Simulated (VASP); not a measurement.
# YZn (Pm-3m) in VASP: a series of runs

The runs below take YZn through single point, with PBEsol.

Program: VASP 6.6.1. These are calculated values, not measurements. Logs are shortened: lines on timing, memory, paths and dates and some standing lists are left out, and cuts for length are marked.

### 1 The cell of the first run

Symmetry: Pm-3m, No. 221, cubic system. Conventional cell: a = 3.521 Å, b = 3.521 Å, c = 3.521 Å, α = 90.00°, β = 90.00°, γ = 90.00°. Y (site symmetry m-3m) has 8 Zn at 3.05 Å and 6 Y at 3.52 Å within 4.0 Å. Zn (site symmetry m-3m) has 8 Y at 3.05 Å and 6 Zn at 3.52 Å within 4.0 Å.

### 2 Single point, PBEsol

INCAR

```
PREC     = Accurate       # precision mode
ENCUT    = 520            # plane-wave cutoff, eV
EDIFF    = 1E-7           # SCF threshold, eV
ISMEAR   = 0              # smearing method
SIGMA    = 0.1            # smearing width, eV
LREAL    = False          # projectors in reciprocal space
LASPH    = True           # aspherical terms in the spheres
NELM     = 80             # most SCF steps
ALGO     = Fast           # electronic algorithm
ISIF     = 2              # what is computed and relaxed
LWAVE    = False          # write WAVECAR
LCHARG   = True           # write CHGCAR
GGA      = PS             # functional
LELF     = True           # ELF
LVHAR    = True         
NBANDS   = 18             # bands
```

KPOINTS

```
Automatic mesh
0
Gamma
  12 12 12
```

POSCAR

```
YZn
1.0
    3.5213666091      0.0000000000      0.0000000000
    0.0000000000      3.5213666091      0.0000000000
    0.0000000000      0.0000000000      3.5213666091
Y Zn
1 1
Direct
    0.0000000000      0.0000000000      0.0000000000
    0.5000000000      0.5000000000      0.5000000000
```

Potentials or basis: VASP PAW PBE potentials, release 64 (Y_sv, Zn).

The run is started by

```
$ cat potpaw_PBE.64/Y_sv/POTCAR potpaw_PBE.64/Zn/POTCAR > POTCAR
$ mpirun -np 1 vasp_std > vasp.out
```

OUTCAR:

```text
PREC = Accurate
   ENCUT = 520
   EDIFF = 1E-7
   ISMEAR = 0
   LREAL = False
   LASPH = True
   NELM = 80
   ISIF = 2
   GGA = PS

 ion  position               nearest neighbor table
   1  0.000  0.000  0.000-   2 3.05   2 3.05   2 3.05   2 3.05   2 3.05   2 3.05   2 3.05   2 3.05

   2  0.500  0.500  0.500-   1 3.05   1 3.05   1 3.05   1 3.05   1 3.05   1 3.05   1 3.05   1 3.05

  LATTYP: Found a simple cubic cell.
 ALAT       =     3.5213666091

  Lattice vectors:

 A1 = (   3.5213666091,   0.0000000000,   0.0000000000)
 A2 = (   0.0000000000,   3.5213666091,   0.0000000000)
 A3 = (   0.0000000000,   0.0000000000,   3.5213666091)

Analysis of symmetry for initial positions (statically):
=====================================================================
 Subroutine PRICEL returns:
 Original cell was already a primitive cell.

 Routine SETGRP: Setting up the symmetry group for a
 simple cubic supercell.

 Subroutine GETGRP returns: Found 48 space group operations
 (whereof 48 operations were pure point group operations)
 out of a pool of 48 trial point group operations.

The static configuration has the point symmetry O_h .

Analysis of symmetry for dynamics (positions and initial velocities):
=====================================================================
 Subroutine PRICEL returns:
 Original cell was already a primitive cell.

 Routine SETGRP: Setting up the symmetry group for a
 simple cubic supercell.

 Subroutine GETGRP returns: Found 48 space group operations
 (whereof 48 operations were pure point group operations)
 out of a pool of 48 trial point group operations.

The dynamic configuration has the point symmetry O_h .

 Subroutine INISYM returns: Found 48 space group operations
 (whereof 48 operations are pure point group operations),
 and found     1 'primitive' translations

----------------------------------------------------------------------------------------

                                     Primitive cell

  volume of cell :      43.6650

  direct lattice vectors                    reciprocal lattice vectors
     3.521366609  0.000000000  0.000000000     0.283980656  0.000000000  0.000000000
     0.000000000  3.521366609  0.000000000     0.000000000  0.283980656  0.000000000
     0.000000000  0.000000000  3.521366609     0.000000000  0.000000000  0.283980656

  length of vectors
     3.521366609  3.521366609  3.521366609     0.283980656  0.283980656  0.283980656

[... 79 lines left out ...]
   NELM   =     80;   NELMIN=  2; NELMDL= -5     # of ELM steps
   EDIFF  = 0.1E-06   stopping-criterion for ELM
   LREAL  =      F    real-space projection
   EDIFFG = 0.1E-05   stopping-criterion for IOM
   NSW    =      0    number of steps for IOM
   IBRION =     -1    ionic relax: 0-MD 1-quasi-New 2-CG
   NFREE  =      0    steps in history (QN), initial steepest desc. (CG)
   ISIF   =      2    stress and relaxation
   ISYM   =      2    0-nonsym 1-usesym 2-fastsym
   POTIM  = 0.5000    time-step for ionic-motion
   TEBEG  =    0.0;   TEEND  =   0.0 temperature during run
   PSTRESS=    0.0 pullay stress
   NELECT =      23.0000    total number of electrons
   NUPDOWN=      -1.0000    fix difference up-down
   EMIN   =  10.00;   EMAX   =-10.00  energy-range for DOS
   EFERMI =   0.00;   METHOD = LEGACY
   ISMEAR =     0;   SIGMA  =   0.10  broadening in eV -4-tet -1-fermi 0-gaus
   EFERMI_NEDOS =   21; number of points for ismear=-14 and -15
   IALGO  =     68    algorithm
   IMIX   =      4    mixing-type and parameters
     AMIX     =   0.40;   BMIX     =  1.00
     AMIX_MAG =   1.60;   BMIX_MAG =  1.00
  volume/ion in A,a.u.               =      21.83       147.33
  Fermi-wavevector in a.u.,A,eV,Ry     =   1.322126  2.498456 23.783220  1.748017
  Thomas-Fermi vector in A             =   2.451830
   LORBIT       =      0    0 simple, 1 ext, 2 COOP (PROOUT), +10 PAW based schemes
   GGA     = PS    functional components
   LHFCALC =     F    Hartree Fock is set to
   AEXX    =    0.0000 exact exchange contribution
   IVDW    =     0    specifies the selected vdW correction
   LEPSILON=     F    determine dielectric tensor
   LRPA    =     F    only Hartree local field effects (RPA)
 non-spin polarized calculation
 RMM-DIIS sequential band-by-band and
 Gauss-broadening in eV      SIGMA  =   0.10
  energy-cutoff  :      520.00
  volume of cell :       43.67
 maximum number of plane-waves:      1208
 NGX is ok and might be reduce to    28
   NGX = 13   NGY = 13   NGZ = 13

 number of electron      23.0000026 magnetization

 Free energy of the ion-electron system (eV)
  ---------------------------------------------------
  ext. energy  EPLUGINS =         0.00000000
  ---------------------------------------------------
  free energy    TOTEN  =        -9.13235796 eV

  energy without entropy =       -9.11962928  energy(sigma->0) =       -9.12599362

 E-fermi :   3.2578     XC(G=0): -10.6780

 val. band max:        3.2445180228   @ k =   0.1667   0.1667   0.0833
 cond. band min:       3.2626129558   @ k =   0.5000   0.3333   0.0833
 fundamental gap:      0.0180949330
 Fermi energy:         3.2577548308

 k-point     1 :       0.0000    0.0000    0.0000
  band No.  band energies     occupation
      1     -39.2439      2.00000
      2     -19.1090      2.00000
      3     -19.1090      2.00000
      4     -19.1090      2.00000
      5      -3.9155      2.00000
      6      -3.8561      2.00000
[... 481 lines left out ...]
      5      -3.8205      2.00000
      6      -3.7780      2.00000
[... 10 lines left out ...]
     17       9.9727      0.00000
     18      11.5705      0.00000

 [... further k-points ...]

------------------------ aborting loop because EDIFF is reached ----------------------------------------

  FORCE on cell =-STRESS in cart. coord.  units (eV):
  Direction    XX          YY          ZZ          XY          YZ          ZX
  --------------------------------------------------------------------------------------
  -------------------------------------------------------------------------------------
  Total       -0.0152223     -0.0152223     -0.0152223      0.0000000     -0.0000000      0.0000000
  in kB       -0.5585440     -0.5585440     -0.5585440      0.0000000     -0.0000000      0.0000000
  external PRESSURE =      -0.5585440 kB  Pullay stress =       0.0000000 kB

 VOLUME and BASIS-vectors are now :
 -----------------------------------------------------------------------------
  energy-cutoff  :      520.00
  volume of cell :       43.67
      direct lattice vectors                 reciprocal lattice vectors
     3.521366609  0.000000000  0.000000000     0.283980656  0.000000000  0.000000000
     0.000000000  3.521366609  0.000000000     0.000000000  0.283980656  0.000000000
     0.000000000  0.000000000  3.521366609     0.000000000  0.000000000  0.283980656

 POSITION                                       TOTAL-FORCE (eV/Angst)
 -----------------------------------------------------------------------------------
      0.00000      0.00000      0.00000         0.000000      0.000000      0.000000
      1.76068      1.76068      1.76068         0.000000      0.000000      0.000000
 -----------------------------------------------------------------------------------
    total drift:                                0.000000      0.000000      0.000000

  FREE ENERGIE OF THE ION-ELECTRON SYSTEM (eV)
  ---------------------------------------------------
  free  energy   TOTEN  =        -9.1323579569 eV

  energy  without entropy=       -9.1196292806  energy(sigma->0) =       -9.12599362
```

OSZICAR:

```text
N       E                     dE             d eps       ncg     rms          rms(c)
DAV:   1     0.114705748293E+03    0.11471E+03   -0.11554E+04  3024   0.151E+03
DAV:   2    -0.367703677974E+01   -0.11838E+03   -0.11517E+03  3194   0.312E+02
DAV:   3    -0.950779878100E+01   -0.58308E+01   -0.57590E+01  3858   0.657E+01
[... 17 lines left out ...]
RMM:  21    -0.913235755434E+01   -0.52355E-07   -0.30664E-06  3513   0.447E-03    0.346E-03
RMM:  22    -0.913235758981E+01   -0.35468E-07   -0.23383E-06  3603   0.500E-03    0.543E-04
RMM:  23    -0.913235776424E+01   -0.17443E-06   -0.13794E-06  2884   0.266E-03    0.125E-04
RMM:  24    -0.913235787237E+01   -0.10813E-06   -0.98102E-07  2286   0.182E-03    0.252E-04
RMM:  25    -0.913235795685E+01   -0.84483E-07   -0.69388E-07  2155   0.140E-03
   1 F= -.91323580E+01 E0= -.91259936E+01  d E =-.127287E-01
```

stdout:

```text
POSCAR found type information on POSCAR Y Zn
 POSCAR found :  2 types and       2 ions
[... 25 lines left out ...]
 num prob  num prob  num prob  num prob  num prob  num prob  num prob  num prob  num prob  num prob  num prob  num prob  num prob  num prob  num prob  num prob  num prob RMM:  23    -0.913235776424E+01   -0.17443E-06   -0.13794E-06  2884   0.266E-03    0.125E-04
 num prob  num prob  num prob  num prob  num prob WARNING in EDDRMM: call to ZHEGV failed, returncode =   6  3     13
 num prob  num prob  num prob  num prob  num prob  num prob  num prob  num prob  num prob  num prob  num prob RMM:  24    -0.913235787237E+01   -0.10813E-06   -0.98102E-07  2286   0.182E-03    0.252E-04
 num prob  num prob  num prob  num prob  num prob  num prob  num prob  num prob  num prob  num prob  num prob  num prob  num prob  num prob  num prob  num prob  num prob RMM:  25    -0.913235795685E+01   -0.84483E-07   -0.69388E-07  2155   0.140E-03
```

Run time: 50 s. Hardware: 1 thread of Intel Xeon 6975P-C (Granite Rapids), shared host; peak memory 0.22 GiB.

What came out:

| Quantity | Value |
| --- | --- |
| Free energy | -9.1324 eV |
| Pressure | -0.1 GPa |
| Band gap on the k mesh | zero (an odd number of electrons rules out a gap without spin polarisation) |

Caveat: the PAW data sets were made with another functional, which shifts forces and pressure a little.

### 3 Single point, PBEsol

INCAR

```
SYSTEM = YZn
  PREC = Accurate
  ENCUT = 520
  EDIFF = 1E-7
  ISMEAR = 0
  SIGMA = 0.1
  LREAL = .False.
  LASPH = .True.
  NELM = 80
  ALGO = Normal
  ISIF = 2
  LWAVE = .False.
  LCHARG = .False.
  GGA = PS
  NBANDS = 18
```

KPOINTS

```
regular mesh
0
Gamma
  12 12 12
  0 0 0
```

POSCAR is that of step 2.

Potentials or basis: VASP PAW PBE potentials, release 64 (Y_sv, Zn).

The run is started by

```
$ cat potpaw_PBE.64/Y_sv/POTCAR potpaw_PBE.64/Zn/POTCAR > POTCAR
$ mpirun -np 1 vasp_std > vasp.out
```

OUTCAR:

```text
SYSTEM = YZn
   PREC = Accurate
   ENCUT = 520
   EDIFF = 1E-7
   ISMEAR = 0
   LREAL = .False.
   LASPH = .True.
   NELM = 80
   ISIF = 2
   GGA = PS

 ion  position               nearest neighbor table
   1  0.000  0.000  0.000-   2 3.05   2 3.05   2 3.05   2 3.05   2 3.05   2 3.05   2 3.05   2 3.05

   2  0.500  0.500  0.500-   1 3.05   1 3.05   1 3.05   1 3.05   1 3.05   1 3.05   1 3.05   1 3.05

  LATTYP: Found a simple cubic cell.
 ALAT       =     3.5213666091

  Lattice vectors:

 A1 = (   3.5213666091,   0.0000000000,   0.0000000000)
 A2 = (   0.0000000000,   3.5213666091,   0.0000000000)
 A3 = (   0.0000000000,   0.0000000000,   3.5213666091)

Analysis of symmetry for initial positions (statically):
=====================================================================
 Subroutine PRICEL returns:
 Original cell was already a primitive cell.

 Routine SETGRP: Setting up the symmetry group for a
 simple cubic supercell.

 Subroutine GETGRP returns: Found 48 space group operations
 (whereof 48 operations were pure point group operations)
 out of a pool of 48 trial point group operations.

The static configuration has the point symmetry O_h .

[... 159 lines left out ...]
  energy without entropy =       -9.11962966  energy(sigma->0) =       -9.12599393

 E-fermi :   3.2577     XC(G=0): -10.6780

 val. band max:        3.2445135364   @ k =   0.1667   0.1667   0.0833
 cond. band min:       3.2626032366   @ k =   0.5000   0.3333   0.0833
 fundamental gap:      0.0180897003
 Fermi energy:         3.2577486616

 k-point     1 :       0.0000    0.0000    0.0000
  band No.  band energies     occupation
      1     -39.2439      2.00000
      2     -19.1090      2.00000
      3     -19.1090      2.00000
      4     -19.1090      2.00000
      5      -3.9156      2.00000
      6      -3.8561      2.00000
[... 481 lines left out ...]
      5      -3.8206      2.00000
      6      -3.7780      2.00000
[... 10 lines left out ...]
     17       9.9726      0.00000
     18      11.2666      0.00000

 [... further k-points ...]

------------------------ aborting loop because EDIFF is reached ----------------------------------------

  FORCE on cell =-STRESS in cart. coord.  units (eV):
  Direction    XX          YY          ZZ          XY          YZ          ZX
  --------------------------------------------------------------------------------------
  -------------------------------------------------------------------------------------
  Total       -0.0162398     -0.0162398     -0.0162398      0.0000000     -0.0000000      0.0000000
  in kB       -0.5958781     -0.5958781     -0.5958781      0.0000000     -0.0000000      0.0000000
  external PRESSURE =      -0.5958781 kB  Pullay stress =       0.0000000 kB

 VOLUME and BASIS-vectors are now :
 -----------------------------------------------------------------------------
  energy-cutoff  :      520.00
  volume of cell :       43.67
      direct lattice vectors                 reciprocal lattice vectors
     3.521366609  0.000000000  0.000000000     0.283980656  0.000000000  0.000000000
     0.000000000  3.521366609  0.000000000     0.000000000  0.283980656  0.000000000
     0.000000000  0.000000000  3.521366609     0.000000000  0.000000000  0.283980656

 POSITION                                       TOTAL-FORCE (eV/Angst)
 -----------------------------------------------------------------------------------
      0.00000      0.00000      0.00000         0.000000      0.000000      0.000000
      1.76068      1.76068      1.76068         0.000000      0.000000      0.000000
 -----------------------------------------------------------------------------------
    total drift:                                0.000000      0.000000      0.000000

  FREE ENERGIE OF THE ION-ELECTRON SYSTEM (eV)
  ---------------------------------------------------
  free  energy   TOTEN  =        -9.1323581991 eV

  energy  without entropy=       -9.1196296560  energy(sigma->0) =       -9.12599393
```

OSZICAR:

```text
N       E                     dE             d eps       ncg     rms          rms(c)
DAV:   1     0.114705748293E+03    0.11471E+03   -0.11554E+04  3024   0.151E+03
DAV:   2    -0.367703677974E+01   -0.11838E+03   -0.11517E+03  3194   0.312E+02
DAV:   3    -0.950779878100E+01   -0.58308E+01   -0.57590E+01  3858   0.657E+01
DAV:   4    -0.964185669274E+01   -0.13406E+00   -0.13366E+00  4068   0.772E+00
DAV:   5    -0.964380616397E+01   -0.19495E-02   -0.19475E-02  3792   0.828E-01    0.305E+01
DAV:   6    -0.920292855687E+01    0.44088E+00   -0.12149E+00  3746   0.152E+01    0.183E+01
DAV:   7    -0.915879557098E+01    0.44133E-01   -0.66791E-01  4280   0.683E+00    0.371E+00
DAV:   8    -0.913634473648E+01    0.22451E-01   -0.11238E-01  3764   0.429E+00    0.857E-01
DAV:   9    -0.913249995719E+01    0.38448E-02   -0.30743E-02  3282   0.130E+00    0.158E-01
DAV:  10    -0.913240251238E+01    0.97445E-04   -0.27339E-03  3370   0.335E-01    0.594E-02
DAV:  11    -0.913235728789E+01    0.45224E-04   -0.24347E-04  3994   0.126E-01    0.262E-02
DAV:  12    -0.913235935260E+01   -0.20647E-05   -0.88402E-06  3454   0.209E-02    0.194E-02
DAV:  13    -0.913235796958E+01    0.13830E-05   -0.48911E-06  3630   0.161E-02    0.555E-03
DAV:  14    -0.913235811360E+01   -0.14402E-06   -0.17997E-07  2720   0.301E-03    0.363E-03
DAV:  15    -0.913235819912E+01   -0.85521E-07   -0.37742E-08  1814   0.145E-03
   1 F= -.91323582E+01 E0= -.91259939E+01  d E =-.127285E-01
```

stdout:

```text
POSCAR found type information on POSCAR Y Zn
 POSCAR found :  2 types and       2 ions
 scaLAPACK will be used
 -----------------------------------------------------------------------------
|                                                                             |
|                                                                             |
|     You enforced a specific xc type in the INCAR file but a different       |
|     I HOPE YOU KNOW WHAT YOU ARE DOING!                                     |
|                                                                             |
 -----------------------------------------------------------------------------

 LDA part: xc-table for (Slater+PW92), standard interpolation
 POSCAR, INCAR and KPOINTS ok, starting setup
 FFT: planning ... GRIDC
 FFT: planning ... GRID_SOFT
 FFT: planning ... GRID
 WAVECAR not read
 entering main loop
```

It took 25 s on 1 thread of Intel Xeon 6975P-C (Granite Rapids), shared host; peak memory 0.22 GiB.

What came out:

```
Free energy            : -9.1324 eV
Pressure               : -0.1 GPa
Band gap on the k mesh : zero (an odd number of electrons rules out a gap without spin polarisation)
```

Caveat: the PAW data sets were made with another functional, which shifts forces and pressure a little.

### 4 Single point, PBEsol (22.49 Å³/atom)

This run uses another cell than the first one, of 22.49 Å³/atom.

INCAR

```
ALGO     = Normal         # electronic algorithm
EDIFF    = 1E-7           # SCF threshold, eV
ENCUT    = 520            # plane-wave cutoff, eV
GGA      = PS             # functional
ISIF     = 2              # what is computed and relaxed
ISMEAR   = 0              # smearing method
LASPH    = True           # aspherical terms in the spheres
LCHARG   = False          # write CHGCAR
LREAL    = False          # projectors in reciprocal space
LWAVE    = False          # write WAVECAR
NBANDS   = 18             # bands
NELM     = 80             # most SCF steps
PREC     = Accurate       # precision mode
SIGMA    = 0.1            # smearing width, eV
```

KPOINTS

```
k-points
0
Gamma
  12 12 12
```

POSCAR

```
YZn
1.0
    3.5562338927      0.0000000000      0.0000000000
    0.0000000000      3.5562338927      0.0000000000
    0.0000000000      0.0000000000      3.5562338927
Y Zn
1 1
Direct
    0.0000000000      0.0000000000      0.0000000000
    0.5000000000      0.5000000000      0.5000000000
```

The run is started by

```
$ cat potpaw_PBE.64/Y_sv/POTCAR potpaw_PBE.64/Zn/POTCAR > POTCAR
$ mpirun -np 1 vasp_std > vasp.out
```

Wall time 26 s (1 thread of Intel Xeon 6975P-C (Granite Rapids), shared host); peak memory 0.22 GiB.

It converged, with:

```yaml
Free_energy: -9.1242 eV
Pressure: -1.9 GPa
Band_gap_on_the_k_mesh: zero (an odd number of electrons rules out a gap without spin polarisation)
```

Levels at points of the mesh, in eV from the Fermi level:
```csv
k point,band 9,band 10,band 11,band 12,band 13,band 14,band 15,band 16
"(0.00, 0.00, 0.00)",-6.86,-6.86,-0.04,-0.04,4.33,4.33,4.33,4.76
"(0.50, 0.00, 0.00)",-6.84,-4.06,-3.40,0.41,1.44,1.44,4.45,5.69
"(0.50, 0.50, 0.00)",-6.72,-3.95,-0.14,-0.14,0.17,2.83,2.83,5.66
"(0.50, 0.50, 0.50)",-6.71,-1.89,-1.89,-1.89,-0.44,5.26,5.26,5.26
```

Caveat: the PAW data sets were made with another functional, which shifts forces and pressure a little.

[end of part 1 of 2]
